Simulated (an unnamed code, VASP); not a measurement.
# SmAl3Pd2: VASP beside the unnamed code, part 2 of 2

One calculation is typed for both programs; each brings its own data sets. How far apart do they land? The cell is taken from a series of runs on this material, whose earlier steps may have relaxed, scaled, displaced or heated it; both programs get it as it stands.

VASP 6.6.1 and the unnamed code.

So far: The starting structure; the unnamed code: relaxation of cell and atoms, PBEsol.

In doubt: a part-filled 4f shell, where there is one, can sit in one of many states (step 2), so energies may not be the lowest and differences between runs may mislead.

## 3. VASP: relaxation of cell and atoms, PBEsol

Level of this step: PBEsol, spin-polarised from a ferromagnetic start; plane waves and PAW (Sm, Al, Pd) (VASP).

The same cell, functional, mesh and smearing now go to VASP, with its own data sets.

Lines of VASP's logs that name or quote its potential files are left out.

Contents of INCAR:

```
SYSTEM = SmAl3Pd2
PREC = Accurate
ENCUT = 600
EDIFF = 1E-07
NELM = 200
ISMEAR = 0
SIGMA = 0.1
LREAL = .FALSE.
ALGO = Normal
GGA = PS
NBANDS = 35
ISPIN = 2
MAGMOM = 5.51 -0 -0 -0 -0.01 -0.01
LASPH = .TRUE.
LMAXMIX = 6
AMIX = 0.2
BMIX = 1E-04
AMIX_MAG = 0.8
BMIX_MAG = 1E-04
LORBIT = 11
LWAVE = .FALSE.
LCHARG = .FALSE.
ISIF = 3
IBRION = 2
NSW = 80
EDIFFG = -0.005
GGA_COMPAT = .FALSE.
NELMIN = 4
KPAR = 2
```

Contents of POSCAR:

```
SmAl3Pd2
1.0
    5.4131000000      0.0000000000      0.0000000000
   -2.7065500000      4.6878820000      0.0000000000
    0.0000000000      0.0000000000      4.1997100000
Sm Al Pd
1 3 2
Direct
    0.0000000000      0.0000000000      0.0000000000
    0.5000000000      0.0000000000      0.5000000000
    0.5000000000      0.5000000000      0.5000000000
    0.0000000000      0.5000000000      0.5000000000
    0.3333333689      0.6666667378      0.0000000000
    0.6666666311      0.3333332622      0.0000000000
```

Contents of KPOINTS:

```
Automatic mesh
0
Gamma
6 6 8
0 0 0
```

The projector-augmented-wave data sets are Sm, Al and Pd (PBE family, release 64).

The run is started by

```
> mpirun -np 2 vasp_std
```

Numbers of over 12 decimals in the logs are rounded to 6 here.

Output:

```text
[banner, memory and clock lines left out]
running    2 mpi-ranks, on    1 nodes
 distrk:  each k-point on    1 cores,    2 groups
 distr:  one band on    1 cores,    1 groups

 POSCAR found type information on POSCAR SmAlPd
 POSCAR found :  3 types and       6 ions
|                                                                             |
|               ----> ADVICE to this user running VASP <----                  |
|                                                                             |
|     You enforced a specific xc type in the INCAR file but a different       |
|     [... a line on the potential file left out ...]
|     I HOPE YOU KNOW WHAT YOU ARE DOING!                                     |
|                                                                             |

 LDA part: xc-table for (Slater+PW92), standard interpolation
 POSCAR, INCAR and KPOINTS ok, starting setup
 FFT: planning ... GRIDC
 FFT: planning ... GRID_SOFT
 FFT: planning ... GRID
 WAVECAR not read
 entering main loop
       N       E                     dE             d eps       ncg     rms          rms(c)
DAV:   1     0.275724764024E+03    0.27572E+03   -0.19183E+04  7149   0.481E+03
DAV:   2     0.542357791396E+01   -0.27030E+03   -0.23552E+03  7250   0.481E+02
DAV:   3    -0.353781633529E+02   -0.40802E+02   -0.38484E+02  7655   0.141E+02
DAV:   4    -0.381630899676E+02   -0.27849E+01   -0.26654E+01  9329   0.364E+01
DAV:   5    -0.383652332190E+02   -0.20214E+00   -0.19980E+00  9338   0.782E+00    0.378E+01
DAV:   6    -0.434174298714E+02   -0.50522E+01   -0.19403E+01  6992   0.725E+01    0.581E+01
DAV:   7    -0.399647811532E+02    0.34526E+01   -0.31685E+00  7288   0.824E+01    0.340E+01
DAV:   8    -0.393373756096E+02    0.62741E+00   -0.54340E+00  7583   0.486E+01    0.291E+01
DAV:   9    -0.385840928927E+02    0.75328E+00   -0.81088E-01  8344   0.123E+01    0.132E+01
DAV:  10    -0.386842178674E+02   -0.10012E+00   -0.31091E-01  8253   0.567E+00    0.126E+01
DAV:  11    -0.385282538873E+02    0.15596E+00   -0.28282E-01  7643   0.120E+01    0.529E+00
DAV:  12    -0.385585893674E+02   -0.30335E-01   -0.87722E-02  8010   0.626E+00    0.419E+00
DAV:  13    -0.385573358571E+02    0.12535E-02   -0.59207E-03  6052   0.358E-01    0.422E+00
DAV:  14    -0.385567841979E+02    0.55166E-03   -0.89896E-04  9333   0.203E-01    0.423E+00
[...]
DAV:  28    -0.385365676686E+02   -0.69284E-04   -0.10210E-04  7898   0.107E-01    0.424E-01
DAV:  29    -0.385365775652E+02   -0.98966E-05   -0.27598E-05  9060   0.615E-02    0.349E-01
DAV:  30    -0.385365815036E+02   -0.39385E-05   -0.22666E-06  8556   0.110E-02    0.332E-01
DAV:  31    -0.385366003467E+02   -0.18843E-04   -0.10802E-05  7318   0.811E-02    0.136E-01
DAV:  32    -0.385365965022E+02    0.38445E-05   -0.16388E-05  7185   0.746E-02    0.312E-02
DAV:  33    -0.385365975741E+02   -0.10719E-05   -0.15525E-06  8068   0.128E-02    0.388E-02
DAV:  34    -0.385365976824E+02   -0.10832E-06   -0.80707E-08  4294   0.368E-03    0.267E-02
DAV:  35    -0.385365976173E+02    0.65117E-07   -0.49423E-07  5865   0.933E-03
   1 F= -.38536598E+02 E0= -.38503475E+02  d E =-.385366E+02  mag=     5.7391
[... from here on, the cycles between the ionic steps are left out ...]
   2 F= -.38540148E+02 E0= -.38506787E+02  d E =-.355034E-02  mag=     5.7361
   3 F= -.38540504E+02 E0= -.38506938E+02  d E =-.390629E-02  mag=     5.7325
   4 F= -.38540506E+02 E0= -.38506957E+02  d E =-.390836E-02  mag=     5.7327
   5 F= -.38540416E+02 E0= -.38506948E+02  d E =-.381830E-02  mag=     5.7346
   6 F= -.38540504E+02 E0= -.38506966E+02  d E =-.390597E-02  mag=     5.7331
   7 F= -.38540521E+02 E0= -.38506859E+02  d E =-.176396E-04  mag=     5.7340
 trial-energy change:   -0.000018  1 .order   -0.000012   -0.000347    0.000323
 step:   0.5726(harm=  0.5598)  dis= 0.00000  next Energy=   -38.540596 (dE=-0.929E-04)
 bond charge predicted
       N       E                     dE             d eps       ncg     rms          rms(c)
DAV:   1    -0.385470344001E+02   -0.65132E-02   -0.18229E-02  7388   0.182E+00    0.194E+00
DAV:   2    -0.388379530939E+02   -0.29092E+00   -0.27550E-01  6618   0.111E+01    0.140E+01
DAV:   3    -0.385326687879E+02    0.30528E+00   -0.63211E-01  6871   0.113E+01    0.566E-01
DAV:   4    -0.385403163641E+02   -0.76476E-02   -0.79434E-03  6614   0.489E-01    0.189E-01
DAV:   5    -0.385405944387E+02   -0.27807E-03   -0.49132E-04  8441   0.223E-01    0.939E-02
DAV:   6    -0.385406262353E+02   -0.31797E-04   -0.44096E-05  8834   0.706E-02    0.962E-02
DAV:   7    -0.385406174471E+02    0.87882E-05   -0.55437E-06  8390   0.519E-02    0.809E-02
DAV:   8    -0.385405834501E+02    0.33997E-04   -0.74357E-05  7633   0.184E-01    0.797E-02
DAV:   9    -0.385405917819E+02   -0.83318E-05   -0.16752E-05  8522   0.897E-02    0.577E-02
DAV:  10    -0.385405904527E+02    0.13292E-05   -0.32598E-06  8362   0.339E-02    0.428E-02
DAV:  11    -0.385405894892E+02    0.96347E-06   -0.61493E-06  8662   0.487E-02    0.219E-02
DAV:  12    -0.385405898482E+02   -0.35898E-06   -0.44894E-06  9129   0.116E-02    0.161E-02
DAV:  13    -0.385405902817E+02   -0.43348E-06   -0.64871E-07  7927   0.456E-03    0.119E-02
DAV:  14    -0.385405907965E+02   -0.51482E-06   -0.36301E-07  6847   0.654E-03    0.622E-03
DAV:  15    -0.385405908497E+02   -0.53199E-07   -0.51758E-08  3323   0.229E-03
   8 F= -.38540591E+02 E0= -.38506995E+02  d E =-.872659E-04  mag=     5.7337
 curvature:  -0.29 expect dE=-0.130E-05 dE for cont linesearch -0.288E-06
 trial: gam=-0.02678 g(F)=  0.148E-41 g(S)=  0.450E-05 ort = 0.182E-04 (trialstep = 0.978E+00)
 search vector abs. value=  0.376E-05
 reached required accuracy - stopping structural energy minimisation
```

Parts of OUTCAR (step 3):

```text
ion  position               nearest neighbor table
   1  0.000  0.000  0.000-   6 3.13   5 3.13   6 3.13   5 3.13   6 3.13   5 3.13   3 3.43   4 3.43
                             4 3.43   3 3.43   4 3.43   4 3.43   3 3.43   3 3.43   2 3.43   2 3.43
   2  0.500  0.000  0.500-   5 2.62   6 2.62   5 2.62   6 2.62   3 2.71   4 2.71   3 2.71   4 2.71
                             1 3.43   1 3.43   1 3.43   1 3.43
   3  0.500  0.500  0.500-   5 2.62   6 2.62   5 2.62   6 2.62   2 2.71   2 2.71   4 2.71   4 2.71
                             1 3.43   1 3.43   1 3.43   1 3.43
   4  0.000  0.500  0.500-   5 2.62   6 2.62   5 2.62   6 2.62   2 2.71   2 2.71   3 2.71   3 2.71
                             1 3.43   1 3.43   1 3.43   1 3.43
   5  0.333  0.667  0.000-   2 2.62   2 2.62   4 2.62   3 2.62   3 2.62   4 2.62   6 3.13   1 3.13
                             1 3.13   1 3.13   6 3.13   6 3.13
   6  0.667  0.333  0.000-   2 2.62   2 2.62   4 2.62   3 2.62   3 2.62   4 2.62   5 3.13   1 3.13
                             1 3.13   1 3.13   5 3.13   5 3.13

  LATTYP: Found a hexagonal cell.
 ALAT       =     5.4131000000
 C/A-ratio  =     0.7758419390

 Subroutine GETGRP returns: Found 24 space group operations
 (whereof 24 operations were pure point group operations)

The static configuration has the point symmetry D_6h.

 Found     35 irreducible k-points:

   k-points           NKPTS =     35   k-points in BZ     NKDIM =     35   number of bands    NBANDS=     35

   dimension x,y,z NGX =    48 NGY =   48 NGZ =   36
   dimension x,y,z NGXF=    96 NGYF=   96 NGZF=   72

   ENCUT  =  600.0 eV  44.10 Ry    6.64 a.u.  10.81 10.81  8.39*2*pi/ulx,y,z

   NELECT =      45.0000    total number of electrons

 k-points in reciprocal lattice and weights: Automatic mesh
   0.00000000  0.00000000  0.00000000       0.003
   0.16666667  0.00000000  0.00000000       0.021
   0.33333333  0.00000000  0.00000000       0.021
   0.50000000  0.00000000  0.00000000       0.010
   0.16666667  0.16666667  0.00000000       0.021
   0.33333333  0.16666667  0.00000000       0.042
   0.33333333  0.33333333  0.00000000       0.007
   0.00000000  0.00000000  0.12500000       0.007
   0.16666667  0.00000000  0.12500000       0.042
[...]
0.33333333  0.16666667  0.50000000       0.042
   0.33333333  0.33333333  0.50000000       0.007

 average (electrostatic) potential at core
       1 -36.7422       2 -72.5024       3 -72.5024       4 -72.5024       5 -73.6338
       6 -73.6338

 E-fermi :   7.2249

 spin component 1
 k-point     1 :       0.0000    0.0000    0.0000
  band No.  band energies     occupation
    ...
     21       6.6156      1.00000
     22       6.7385      1.00000
     23       7.0449      0.99455
     24       7.0449      0.99455
     25       7.1730      0.76845
     26       7.2586      0.31675
     27       7.4126      0.00398
     28       7.6189      0.00000
     29       7.6189      0.00000
     30      10.2041      0.00000
    ...

 k-point     2 :       0.1667    0.0000    0.0000
  band No.  band energies     occupation
    ...
     22       7.0300      0.99709
     23       7.0409      0.99538
     24       7.0494      0.99348
     25       7.1898      0.69024
     26       7.2036      0.61842
     27       7.6210      0.00000
     28       7.7511      0.00000
     29       8.2309      0.00000
     30      10.2406      0.00000
     31      10.5218      0.00000
    ...

 k-point     3 :       0.3333    0.0000    0.0000
  band No.  band energies     occupation
    ...
     21       6.9872      0.99961
     22       7.0330      0.99667
     23       7.0520      0.99276
     24       7.0895      0.97227
     25       7.1663      0.79662
     26       7.2286      0.47943
     27       8.2328      0.00000
     28       8.2592      0.00000
     29       9.5245      0.00000
     30      10.0612      0.00000
    ...

 k-point     4 :       0.5000    0.0000    0.0000
  band No.  band energies     occupation
    ...
     21       6.9652      0.99988
     22       7.0293      0.99717
     23       7.0928      0.96917
     24       7.1041      0.95622
     25       7.2080      0.59469
     26       7.2534      0.34377
     27       8.6381      0.00000
     28       8.7544      0.00000
     29       9.5635      0.00000
     30      10.3073      0.00000
    ...

 k-point     5 :       0.1667    0.1667    0.0000
  band No.  band energies     occupation
    ...
     22       7.0077      0.99893
     23       7.0150      0.99850
     24       7.0950      0.96690
     25       7.1982      0.64721
     26       7.2173      0.54271
     27       7.5080      0.00003
     28       8.7139      0.00000
     29       8.9974      0.00000
     30       9.8382      0.00000
     31      11.1837      0.00000
    ...

 k-point     6 :       0.3333    0.1667    0.0000
  band No.  band energies     occupation
    ...
     20       6.9178      0.99999
     21       6.9688      0.99985
     22       6.9829      0.99969
     23       7.0399      0.99556
     24       7.1062      0.95341
     25       7.2616      0.30176
     26       7.4044      0.00557
     27       7.8454      0.00000
     28       8.7175      0.00000
     29       9.0715      0.00000
    ...

  Total        0.0126389      0.0126389     -0.0154862      0.0000000     -0.0000000     -0.0000000
  in kB        0.1897510      0.1897510     -0.2324981      0.0000000     -0.0000000     -0.0000000
  external PRESSURE =       0.0490013 kB  Pullay stress =       0.0000000 kB

  energy-cutoff  :      600.00
  volume of cell :      106.72
      direct lattice vectors                 reciprocal lattice vectors
     5.436548359  0.000000000 -0.000000000     0.183940238  0.106197949  0.000000000
    -2.718274179  4.708188873 -0.000000000     0.000000000  0.212395897  0.000000000
    -0.000000000 -0.000000000  4.169259422     0.000000000  0.000000000  0.239850750

 POSITION                                       TOTAL-FORCE (eV/Angst)
 -----------------------------------------------------------------------------------
      0.00000      0.00000      0.00000         0.000000     -0.000000      0.000000
      2.71827     -0.00000      2.08463         0.000000     -0.000000      0.000000
      1.35914      2.35409      2.08463         0.000000     -0.000000      0.000000
     -1.35914      2.35409      2.08463         0.000000     -0.000000      0.000000
      0.00000      3.13879     -0.00000         0.000000      0.000000      0.000000
      2.71827      1.56940     -0.00000        -0.000000     -0.000000     -0.000000
 -----------------------------------------------------------------------------------
    total drift:                                0.000000     -0.000000      0.000000

  FREE ENERGIE OF THE ION-ELECTRON SYSTEM (eV)
  ---------------------------------------------------
  free  energy   TOTEN  =       -38.5405908497 eV

  energy  without entropy=      -38.4733995545  energy(sigma->0) =      -38.50699520

 reached required accuracy - stopping structural energy minimisation

 total charge
# of ion       s       p       d       f       tot
--------------------------------------------------
    1        2.029   5.641   0.457   5.403  13.529
    2        0.409   0.389   0.000   0.000   0.797
    3        0.409   0.389   0.000   0.000   0.797
    4        0.409   0.389   0.000   0.000   0.797
    5        0.548   0.555   8.558   0.000   9.662
    6        0.548   0.555   8.558   0.000   9.662
--------------------------------------------------
tot          4.351   7.918  17.574   5.403  35.245

 magnetization (x)
# of ion       s       p       d       f       tot
--------------------------------------------------
    1       -0.013  -0.078   0.084   5.360   5.353
    2       -0.003   0.000   0.000   0.000  -0.003
    3       -0.003   0.000   0.000   0.000  -0.003
    4       -0.003   0.000   0.000   0.000  -0.003
    5       -0.001   0.011  -0.010   0.000   0.001
    6       -0.001   0.011  -0.010   0.000   0.001
--------------------------------------------------
tot         -0.024  -0.057   0.064   5.360   5.344

[... 6 further parts left out ...]
```

The cell holds one magnetic atom, so no antiferromagnetic order fits into it. Without U or exact exchange, f electrons of an open shell come out too delocalised.

## 4. Side by side

Known differences besides the potentials themselves: VASP starts from the moments at which the unnamed code ended; the data sets hold 61 valence electrons in the unnamed code (on its default PAW (the set named soft_2) files) and 45 in VASP; the cutoff is 420 eV in the unnamed code and 600 eV in VASP; the unnamed code makes its cores anew for this functional, VASP keeps those of its PBE data sets; the unnamed code adds a Pulay correction to the stress that steers its cell, VASP none; site moments are counted in spheres of each program's own size. Total energies have different zeros and are not compared.

Compared:

```tsv
quantity	unnamed code	VASP	difference
volume (Å³)	106.71	106.72	+0.00 %
edge a after relaxation, in the typed setting (Å)	5.438	5.436	+0.03 %
edge c after relaxation, in the typed setting (Å)	4.167	4.169	-0.05 %
total moment (μB)	5.74	5.73	+0.01
moment on Sm1 (μB)	5.51	5.35	+0.16
```

## 5. Results

```
difference in edge c after relaxation, in the typed setting (relaxation of cell and atoms, PBEsol) : -0.053 %
```

The difference in edge c after relaxation, in the typed setting is -0.053 % (relaxation of cell and atoms, PBEsol), within the 1.2 % picked in this series as the mark of a large difference, as far as the stopping tolerances let one tell. The data sets hold unlike numbers of valence electrons (61 in the unnamed code and 45 in VASP), so part of the differences may come from the potentials. How closely two codes agree says nothing of how well the functional describes the real material.

[Lines on the potential files, build, host, timing and source positions are cut from VASP's logs without a mark.]

[Logs are printed without paths, hosts, clocks, repeated set-up lines and the standing remarks that a program may print on its own settings, such as how far it seeks lower states.]

[Hosts, paths, dates, database ids (printed as entryN), source tags and the programs' standing remarks are cut or masked in the printed files.]

[VASP runs that did not converge can be left out without a line of their own.]
